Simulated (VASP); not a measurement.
# GaAs: relaxation of the cell

GaAs, F-43m (no. 216), 2 atoms in the cell. PBE; PAW potentials As, Ga_d (PBE set).

## Input

INCAR.step1:
```
PREC     = Accurate       # precision mode
ENCUT    = 510            # plane-wave cutoff, eV
EDIFF    = 1E-8           # SCF threshold, eV
ISMEAR   = 0              # smearing method
SIGMA    = 0.02           # smearing width, eV
LREAL    = F              # projectors in reciprocal space
LASPH    = T              # aspherical terms in the spheres
ALGO     = Normal         # electronic algorithm
NELM     = 120            # most SCF steps
LWAVE    = F              # write WAVECAR
LCHARG   = F              # write CHGCAR
GGA      = PE             # functional
IBRION   = 2              # ionic algorithm
ISIF     = 3              # what is computed and relaxed
NSW      = 60             # ionic steps
EDIFFG   = -0.005         # ionic threshold
KPAR     = 8             
```

INCAR.step2, as INCAR.step1 but for:
```
- IBRION = 2
- EDIFFG = -0.005
+ IBRION = 1
+ EDIFFG = -0.001
```

KPOINTS:
```
k-points
0
Gamma
  9 9 9
```

POSCAR.step1:
```
GaAs
1.0
    0.0000000000      2.8268500000      2.8268500000
    2.8268500000      0.0000000000      2.8268500000
    2.8268500000      2.8268500000      0.0000000000
As Ga
1 1
Direct
    0.7500000000      0.7500000000      0.7500000000
    0.0000000000      0.0000000000      0.0000000000
```

Commands (each step's output is kept before the next begins):
```
cat potpaw_PBE.64/As/POTCAR potpaw_PBE.64/Ga_d/POTCAR > POTCAR
cp INCAR.step1 INCAR
cp POSCAR.step1 POSCAR
mpirun -np 8 vasp_std > vasp.out
cp CONTCAR POSCAR
cp INCAR.step2 INCAR
mpirun -np 8 vasp_std > vasp.out
```

## Result

- Volume (A^3): 47.533
- Pressure left (GPa): 0.00
- Ionic steps: 5
- SCF steps in all: 58

Ionic steps (each pass sets up its plane waves anew for its first cell):

| Pass | Step | Energy (eV) | Volume (A^3/atom) | Pressure (GPa) | SCF steps |
|---|---|---|---|---|---|
| 1 | 1 | -8.24965 | 22.5896 | 3.47 | 16 |
| 1 | 2 | -8.27049 | 24.2268 | -1.09 | 11 |
| 1 | 3 | -8.27381 | 23.7614 | -0.01 | 9 |
| 2 | 4 | -8.27397 | 23.7614 | 0.01 | 16 |
| 2 | 5 | -8.27397 | 23.7666 | -0.00 | 6 |

The volume after each pass is 23.7614, 23.7666 A^3/atom.

VASP 6.6.1 took 24 s on 8 cores (Intel Xeon Platinum 8488C (Sapphire Rapids)), a shared host.
